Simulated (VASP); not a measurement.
Input of a VASP 6.6.1 run:

Contents of INCAR:

```
PREC = Accurate
ENCUT = 520
EDIFF = 1E-6
ISMEAR = 0
SIGMA = 0.02
LREAL = False
LASPH = True
NELM = 100
ALGO = Fast
ISIF = 2
LWAVE = False
LCHARG = False
GGA = PE
NBANDS = 21
```

File KPOINTS:

```
regular mesh
0
Gamma
  8 8 6
```

File POSCAR:

```
AlInSb2
1.0
    4.5383185952      0.0000000000      0.0000000000
    0.0000000000      4.5383185952      0.0000000000
    0.0000000000      0.0000000000      6.4307107337
Al In Sb
1 1 2
Direct
    0.0000000000      0.0000000000      0.0000000000
    0.5000000000      0.5000000000      0.5000000000
    0.0000000000      0.5000000000      0.2323865169
    0.5000000000      0.0000000000      0.7676134831
```

Potentials or basis: VASP PAW PBE potentials, release 64 (Al, In_d, Sb).

Run with:

```console
$ cat potpaw_PBE.64/Al/POTCAR potpaw_PBE.64/In_d/POTCAR potpaw_PBE.64/Sb/POTCAR > POTCAR
$ mpirun -np 1 vasp_std > vasp.out
```

(1) What does it give for the largest force?

(2) Estimate the pressure.

## Answers

(1) 0.017 eV/Å.

(2) 0.1 GPa.

Time and hardware: the PBE single point behind this (4 atoms in its input) took 70 s of wall time on one MPI rank of Intel Xeon 6975P-C (Granite Rapids). The host was shared with other jobs, which can slow a run.
